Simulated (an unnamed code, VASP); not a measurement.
# Co (Cobalt): VASP beside the unnamed code

One calculation is typed for both programs; each brings its own data sets. How far apart do they land? The cell is taken from a series of runs on this material, whose earlier steps may have relaxed, scaled, displaced or heated it; both programs get it as it stands.

Main program and level: unnamed code; plane waves, with VASP 6.6.1 beside it; PBEsol, DFT+U.

In doubt: warnings of the run leave room for a lower electronic state, so energies may not be the lowest and differences between runs may mislead.

### 1. The structure

Symmetry: P6_3/mmc, No. 194, hexagonal system. Conventional cell: a = 2.507 Å, b = 2.507 Å, c = 4.070 Å, α = 90.00°, β = 90.00°, γ = 120.00°. Nearest to Co lie 12 Co at 2.50 to 2.51 Å.

### 2. The unnamed code: relaxation of cell and atoms, PBEsol, DFT+U

The unnamed code runs on its default PAW (the set named soft_2) files.

The relaxed volume is the usual yardstick between codes: in a stiff, nearly cubic crystal its relative difference is about their pressure difference at one cell divided by the bulk modulus.

File input.yaml:

```yaml
crystal:
  lattice:
    - [2.5074, 0.0, 0.0]
    - [-1.2537, 2.1714720974, 0.0]
    - [0.0, 0.0, 4.0699]
  atoms:
    - { symbol: Co, position: [0.3333333333, 0.6666666667, 0.25], spin: 3.0 }
    - { symbol: Co, position: [0.6666666667, 0.3333333333, 0.75], spin: -3.0 }
kpoints:
  mp_grid: { grid: [18, 18, 10] }
hamiltonian:
  xc: pbesol
  hubbard: { sites: [{ species: Co, l: d, u_eff: 3.32 }] }
scf:
  occupations: { method: gaussian, width: 0.1 }
output:
  forces: true
  stress: true
  eigenvalues: true
  populations: true
magnetization:
  spin_polarized: true
relax:
  adjacent_minimum: "off"
  f_tol: 0.005
  max_steps: 60
  cell: { stress_tol: 0.03 }
```

Run with:

```console
$ dft run input.yaml --threads 4 --pin off --max-ram 8192MiB --backend cpu --events-out ev --progress --plain --runs-dir out
```

Numbers of over 12 decimals in the logs are rounded to 6 here.

Log:

```text
Co: projections on atomic orbitals take those of the free atom [Ne] 3s2 3p6 3d7 4s2, of charge +0.00 (hamiltonian.pseudopotentials.projection_atoms); the dataset's partial waves leave at most 1.4e-6 of an orbital's norm unspanned inside its sphere
Engine: dft, aarch64-unknown-linux-gnu
Pseudopotentials: kind: paw
Pseudopotential: Co, paw, valence charge 17, recommended cutoff 420 eV (normal), Co.paw
Functional definition: PBEsol
  exchange = pbesol_x
  correlation = pbesol_c
Crystal: 2 atoms, lattice volume = 22.160 Å³
Basis set: ecut = 420 eV, 415 PW (Γ), exchange–correlation on 36×36×60 points (8 copies of the dense FFT grid, shifted against one another)
Bands: 24, of which v1, the nominal top of the filled ones, is band 17 counted from 1 (16 counted from 0)
Symmetry: 12 space group operations
Space group: P-6m2 (ITA 187), of the structure as read, at distance tolerance 2.8e-5 Å
Magnetic group: BNS 194.267 (UNI 1497), of the structure as read, at distance tolerance 2.8e-5 Å
k-points: 222 of 3240 (time reversal used)
Non-local potential: Co, projectors of the file, l = 0: 3, l = 1: 2, l = 2: 3, l = 3: 1
PAW form: soft (Blöchl's): semilocal exchange-correlation on the pseudo side does not see the compensation charge
PAW frozen core: Co, regenerated for the run's functional, and the local potential with it (the file was generated under x = pbe(κ = 0.804, μ = 0.219515), c = pbe(β = 0.066725))
PAW one-centre angular grid: Co, 590 points (default); XC on 64 Gauss nodes
Initial density: superposition of atomic densities (chi_scale 0.1, normalization cell)
Starting moments: Σ|m| = 6 μB on 2 of 2 sites
Starting magnetic order: antiferromagnet; an inversion exchanges its spin sublattices: spin-degenerate at every k-point
Initial wavefunctions: pseudopotential atomic-orbital guess
Functional: x = pbesol(κ = 0.804, μ = 0.123457), c = pbesol(β = 0.046)
iter 1 solved again at ethr=1.82e-3 eV; its pass at ethr=3.10e-3 eV (dr2=6.20e-1 eV) is discarded
SCF iter   1: F=—  HF=-10179.769883 eV  |F-HF|=—  |Δ(HF+E_count)|=         —  Δρ=8.03e-2 (↑8.03e-2 ↓8.03e-2)  dr2=6.20e-1  dr2_m=1.04e0  M=0.000 μB ∫|m|=4.490 μB  β_m=0.30  ethr=1.82e-3  ⟨swp⟩=1.3  Hψ=53967  notcnv=0
preconditioner: auto → none  [metal: Δε(μ)=0.007 eV  Ē_g=11.565 eV  σ=0.100 eV  W_gap=0.04  n_scr=8 (ndim 8)  ℏωp=33.5 eV  f_vac=0.000  D(μ)=2.51/eV (n_scr^D=34)  sad-step TF]
SCF iter   2: F=—  HF=-10180.096907 eV  |F-HF|=—  |Δ(HF+E_count)|=   3.27e-1  Δρ=6.34e-2 (↑6.34e-2 ↓6.34e-2)  dr2=7.36e-2  dr2_m=7.71e-1  M=-0.000 μB ∫|m|=4.324 μB  β_m=0.30  ethr=1.82e-3  ⟨swp⟩=2.0  Hψ=13570  notcnv=0
SCF iter   3: F=—  HF=-10180.369444 eV  |F-HF|=—  |Δ(HF+E_count)|=   2.73e-1  Δρ=5.25e-2 (↑5.25e-2 ↓5.25e-2)  dr2=1.56e-2  dr2_m=5.42e-1  M=-0.000 μB ∫|m|=4.215 μB  β_m=0.30  ethr=2.17e-4  ⟨swp⟩=2.0  Hψ=15303  notcnv=0  defer=26
SCF iter   4: F=—  HF=-10180.577442 eV  |F-HF|=—  |Δ(HF+E_count)|=   2.08e-1  Δρ=4.28e-2 (↑4.28e-2 ↓4.27e-2)  dr2=2.24e-3  dr2_m=3.69e-1  M=0.000 μB ∫|m|=4.138 μB  β_m=0.30  ethr=4.58e-5  ⟨swp⟩=2.9  Hψ=19446  notcnv=0  defer=28
SCF iter   5: F=—  HF=-10180.725026 eV  |F-HF|=—  |Δ(HF+E_count)|=   1.48e-1  Δρ=3.67e-2 (↑3.60e-2 ↓3.67e-2)  dr2=1.71e-2  dr2_m=2.59e-1  M=-0.003 μB ∫|m|=4.067 μB  β_m=0.30  ethr=6.58e-6  ⟨swp⟩=2.0  Hψ=21945  notcnv=0  defer=600
SCF iter   6: F=—  HF=-10180.830731 eV  |F-HF|=—  |Δ(HF+E_count)|=   1.06e-1  Δρ=3.16e-2 (↑3.16e-2 ↓2.70e-2)  dr2=5.71e-3  dr2_m=1.74e-1  M=0.021 μB ∫|m|=4.025 μB  β_m=0.30  ethr=6.58e-6  ⟨swp⟩=2.0  Hψ=19934  notcnv=0  defer=650
SCF iter   7: F=—  HF=-10180.907041 eV  |F-HF|=—  |Δ(HF+E_count)|=   7.63e-2  Δρ=2.44e-2 (↑2.42e-2 ↓2.44e-2)  dr2=4.80e-3  dr2_m=1.18e-1  M=0.002 μB ∫|m|=3.984 μB  β_m=0.30  ethr=6.58e-6  ⟨swp⟩=1.9  Hψ=13728  notcnv=0  defer=695
Mixer restart at iter 7: flushing history
spin-set hold released at iteration 7 (site moments contracting): the magnetisation degrees of freedom join the quasi-Newton model from the next iteration; the mixer history was flushed
SCF iter   8: F=—  HF=-10180.957999 eV  |F-HF|=—  |Δ(HF+E_count)|=   5.10e-2  Δρ=1.95e-2 (↑1.95e-2 ↓1.93e-2)  dr2=8.97e-4  dr2_m=7.50e-2  M=0.003 μB ∫|m|=3.962 μB  β_m=0.61  ethr=6.58e-6  ⟨swp⟩=2.4  Hψ=18803  notcnv=0  defer=767
[...]
preconditioner: auto → none  [metal: Δε(μ)=0.009 eV  Ē_g=11.561 eV  σ=0.100 eV  W_gap=0.05  n_scr=4 (ndim 8)  ℏωp=33.1 eV  f_vac=0.000  D(μ)=1.34/eV (n_scr^D=10)]
[...]
SCF iter   5: F=—  HF=-10181.224876 eV  |F-HF|=—  |Δ(HF+E_count)|=   3.92e-7  Δρ=3.89e-5 (↑3.89e-5 ↓1.32e-5)  dr2=2.18e-7  dr2_m=1.21e-7  M=-0.000 μB ∫|m|=4.001 μB  β_m=0.41  ethr=4.32e-10  ⟨swp⟩=2.0  Hψ=17693  notcnv=0
SCF iter   6: F=-10181.224876 eV  HF=-10181.224876 eV  |F-HF|=1.65e-9  |Δ(HF+E_count)|=   4.93e-8  Δρ=2.61e-6 (↑2.61e-6 ↓2.57e-6)  dr2=5.36e-10  dr2_m=8.61e-10  M=-0.000 μB ∫|m|=4.001 μB  ethr=4.12e-10  ⟨swp⟩=3.1  Hψ=27811  notcnv=0
SCF 8 converged in 6 iterations: F = -10181.224876 eV  dr2 = 5.36e-10
relax step   8: F+E_penalty+E_count = -10181.22487583 eV  Δ(F+E_penalty+E_count) = +1.102e-5 eV  max|allowed force component| = 1.619e-17 eV/Å  Δτ_max = 0.0000 Å  P = -0.002 GPa  Ω = 22.635 Å³  energy of the carried Pulay correction = -1.247e-4 eV  (6 SCF iters, dr2 threshold 1.40e-7 eV, accepted)
iter 1 solved again at ethr=4.80e-9 eV; its pass at ethr=3.10e-3 eV (dr2=1.63e-6 eV) is discarded
SCF iter   1: F=—  HF=-10181.224951 eV  |F-HF|=—  |Δ(HF+E_count)|=         —  Δρ=1.62e-4 (↑1.62e-4 ↓1.62e-4)  dr2=3.77e-7  dr2_m=1.55e-6  M=-0.000 μB ∫|m|=4.001 μB  β_m=0.30  ethr=4.80e-9  ⟨swp⟩=3.9  Hψ=74499  notcnv=0
preconditioner: auto → none  [metal: Δε(μ)=0.010 eV  Ē_g=11.561 eV  σ=0.100 eV  W_gap=0.06  n_scr=4 (ndim 8)  ℏωp=33.1 eV  f_vac=0.000  D(μ)=1.34/eV (n_scr^D=10)]
SCF iter   2: F=—  HF=-10181.224973 eV  |F-HF|=—  |Δ(HF+E_count)|=   2.24e-5  Δρ=1.14e-4 (↑1.14e-4 ↓1.14e-4)  dr2=2.01e-7  dr2_m=7.59e-7  M=0.000 μB ∫|m|=4.001 μB  β_m=0.65  ethr=1.11e-9  ⟨swp⟩=1.0  Hψ=10656  notcnv=0
SCF iter   3: F=—  HF=-10181.224995 eV  |F-HF|=—  |Δ(HF+E_count)|=   2.16e-5  Δρ=2.66e-5 (↑1.94e-5 ↓2.66e-5)  dr2=2.73e-7  dr2_m=3.47e-9  M=-0.000 μB ∫|m|=4.001 μB  β_m=0.44  ethr=5.93e-10  ⟨swp⟩=2.1  Hψ=17026  notcnv=0
SCF iter   4: F=—  HF=-10181.224995 eV  |F-HF|=—  |Δ(HF+E_count)|=   4.96e-8  Δρ=9.38e-6 (↑9.38e-6 ↓8.97e-6)  dr2=6.03e-8  dr2_m=3.70e-9  M=0.000 μB ∫|m|=4.001 μB  β_m=0.27  ethr=5.93e-10  ⟨swp⟩=2.3  Hψ=14803  notcnv=0
SCF iter   5: F=—  HF=-10181.224995 eV  |F-HF|=—  |Δ(HF+E_count)|=   4.44e-9  Δρ=1.10e-6 (↑1.00e-6 ↓1.10e-6)  dr2=2.02e-10  dr2_m=8.92e-11  M=0.000 μB ∫|m|=4.001 μB  β_m=0.63  ethr=1.77e-10  ⟨swp⟩=1.0  Hψ=10656  notcnv=0
SCF iter   6: F=—  HF=-10181.224995 eV  |F-HF|=—  |Δ(HF+E_count)|=  9.28e-11  Δρ=4.78e-7 (↑4.78e-7 ↓4.16e-7)  dr2=1.35e-11  dr2_m=2.86e-11  M=-0.000 μB ∫|m|=4.001 μB  β_m=0.82  ethr=1.00e-12  ⟨swp⟩=1.4  Hψ=11804  notcnv=0
SCF iter   7: F=-10181.224995 eV  HF=-10181.224995 eV  |F-HF|=3.64e-12  |Δ(HF+E_count)|=  4.55e-11  Δρ=1.53e-7 (↑1.22e-7 ↓1.53e-7)  dr2=4.84e-12  dr2_m=1.66e-12  M=0.000 μB ∫|m|=4.001 μB  ethr=1.00e-12  ⟨swp⟩=5.0  Hψ=41951  notcnv=0
SCF 9 converged in 7 iterations: F = -10181.224995 eV  dr2 = 4.84e-12
relax step   9: F+E_penalty+E_count = -10181.22499460 eV  Δ(F+E_penalty+E_count) = -1.188e-4 eV  max|allowed force component| = 2.313e-17 eV/Å  Δτ_max = 0.0000 Å  P = -0.004 GPa  Ω = 22.635 Å³  stress off target by 1.04e-2 GPa  SCF on the basis re-selected at this cell (its energy is not comparable with the rows above)  (7 SCF iters)
basis re-selected at this cell: Δ(F+E_penalty+E_count) = -1.188e-4 eV, ΔP = -0.003 GPa vs the last step (what re-selecting the basis moved, of the pressure what is left beyond the Pulay correction that the steps carried, after the strain that the cell walked since its last selection, with what the two solves' SCF thresholds leave and, on support functions, any second-order correction that the steps lacked; it is no m [...]
WARN: an SCF from ferromagnetic starting moments (-3.00, -3.00 Bohr magnetons, atom by atom) was not made, by what the run has read of turns of its moments that order reads lower: the deck asks for what bars it, or types moments that do (magnetization.spin_polarized, in the input reference, names some of the keys), or the run goes by scf.lower_state_search: light, the default, which as a rule tries one only behind a  [...]
SCF converged after 7 iterations
Magnetization: 0.0000 μB (17.0000 up, 17.0000 down)
Absolute magnetization: 4.0012 μB (∫|ρ↑−ρ↓|, with the PAW one-centre terms)
Spin contamination: 1.9216 ħ² per cell (⟨S²⟩ above its minimum at these occupations)
Per-site moments (μB) at R_I (Å): [(1.943527, 1.003395), (-1.943527, 1.003395)]
Free energy (F): -10181.224995 eV
Harris-Foulkes:  -10181.224995 eV  (|F-HF|=3.64e-12)
Internal energy: -10181.218275 eV  (E = F + TS)
E sigma→0 (E₀):  -10181.221635 eV
Entropy (-TS):   -0.006720 eV (-3.360 meV/atom)
Fermi energy:    17.505637 eV
--- Per-component energies (eV) ---
  E_band       = -530.657941
  E_kinetic    = 905.115485
  E_local      = -5815.587881  (includes V_loc(G=0)·N_el)
  E_nonlocal   = 919.209197
  E_hartree    = 2433.304333
  E_xc         = -313.949173
  E_vxc        = -406.943297  (∫ρ·V_xc dr)
  E_hubbard    = 3.625043  (on-site DFT+U / exact-exchange correction)
  E_vhub       = -18.578043  (the Hubbard potential's part of the band-sum identity)
  E_paw        = -2969.354793  (= ΣΔE_a)
  E_vpaw       = -980.482375  (= ΣTr[D̂ρ^β])
  E_aug_tail   = 0.000102  (compensation charges beyond the density's cutoff)
  E_ewald      = -5343.957427
  E_core_change = 0.376838  (= ΣΔE_core)
  E_smearing   = -0.006720  (= −TS)
  E_closure    = 0.000000  (closes the sum)
  Σ components = -10181.224995   (vs F -10181.224995, Δ=0.00e0)
--- Forces (eV/Å), atoms counted from 1 ---
  atom   1  Co     0.00000000     0.00000000     0.00000000
  atom   2  Co     0.00000000    -0.00000000    -0.00000000
  max |Σ_I F_I| component: 9.25e-18 eV/Å
--- Stress (GPa, compression-positive) ---
       -0.010390       0.000000      -0.000000
       -0.000000      -0.010390       0.000000
       -0.000000       0.000000       0.008639
  P = ⅓ Tr σ = -0.0040 GPa (-0.040 kbar)
--- Band table (eV; the first three rows and the last of 444) ---
  k-point 0 ↑: bands = [... 13 lower, 14.5829, 14.5829, 16.2670, 16.6041, 16.6041, 19.4617, 19.4617, 22.3361, ... 3 higher]
  k-point 1 ↑: bands = [... 13 lower, 14.5797, 14.5797, 15.9406, 16.6104, 16.6104, 19.4612, 19.4612, 22.8390, ... 3 higher]
  k-point 2 ↑: bands = [... 13 lower, 14.5711, 14.5711, 15.2797, 16.6267, 16.6267, 19.4599, 19.4599, 24.0673, ... 3 higher]
  k-point 221 ↓: bands = [... 13 lower, 15.6405, 16.1735, 16.7558, 17.4470, 17.9860, 23.6438, 24.3395, 25.2477, ... 3 higher]
Occupation matrices written to <dir>
--- Relaxed structure (7 steps of the walk, 7 accepted, 2 SCFs on fresh bases) ---
  F+E_penalty+E_count = -10181.22499460 eV   max|allowed force component| = 2.313e-17 eV/Å   (the final SCF, on the basis selected at the relaxed cell)
  cell:  # Å, volume = 22.6354 Å³
    - [2.432472, 0, 0.0]
    - [-1.216236, 2.106582, 0.0]
    - [0.0, 0.0, 4.417359]
  atoms:
    - { symbol: Co, position: [0.333333, 0.666667, 0.25] }
    - { symbol: Co, position: [0.666667, 0.333333, 0.750000] }
--- Löwdin populations: 2 sites ---
  site symbol       q [e]    m [muB]
     0     Co     16.7688     1.9042
     1     Co     16.7688    -1.9042
  spilling = 0.013602 (of n_electrons = 34.000000)
```

Wall time 1.7 min (4 threads of Arm Neoverse V1, shared host); peak memory 0.7 GiB.

[end of part 1 of 2]

[Lines on the potential files, build, host, timing and source positions are cut from VASP's logs without a mark.]

[Logs are printed without paths, hosts, clocks, repeated set-up lines and the standing remarks that a program may print on its own settings, such as how far it seeks lower states.]

[Hosts, paths, dates, database ids (printed as entryN), source tags and the programs' standing remarks are cut or masked in the printed files.]

[VASP runs that did not converge can be left out without a line of their own.]
